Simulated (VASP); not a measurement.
Here is a VASP 6.6.1 calculation.

INCAR

```
SYSTEM = LuSe
PREC = Accurate
ENCUT = 520
EDIFF = 1E-6
ISMEAR = 0
SIGMA = 0.1
LREAL = .FALSE.
LASPH = .TRUE.
NELM = 100
ALGO = Normal
ISIF = 2
LWAVE = .FALSE.
LCHARG = .FALSE.
GGA = CA
NBANDS = 22
```

Contents of KPOINTS:

```
Automatic mesh
0
G
  14 14 14
  0 0 0
```

File POSCAR:

```
LuSe
1.0
    0.0000000000      2.7473152461      2.7473152461
    2.7473152461      0.0000000000      2.7473152461
    2.7473152461      2.7473152461      0.0000000000
Lu Se
1 1
Direct
    0.0000000000      0.0000000000      0.0000000000
    0.5000000000      0.5000000000      0.5000000000
```

Potentials or basis: VASP PAW PBE potentials, release 64 (Lu, Se).

The run is started by

```bash
$ cat potpaw_PBE.64/Lu/POTCAR potpaw_PBE.64/Se/POTCAR > POTCAR
$ mpirun -np 1 vasp_std > vasp.out
```

**Question.** Estimate the band gap on the k mesh.

**Answer.** None (metal or under the smearing width).

**Question.** Predict the pressure.

**Answer.** 0.8 GPa.

Caveat: the PAW data sets were made with another functional, which shifts forces and pressure a little. The run has no spin-orbit coupling, so splittings on Lu are missing.

Timing: the LDA single point behind this (2 atoms in its input) took 40 s of wall time on one MPI rank of Intel Xeon 6975P-C (Granite Rapids). The host was shared with other jobs, which can slow a run.
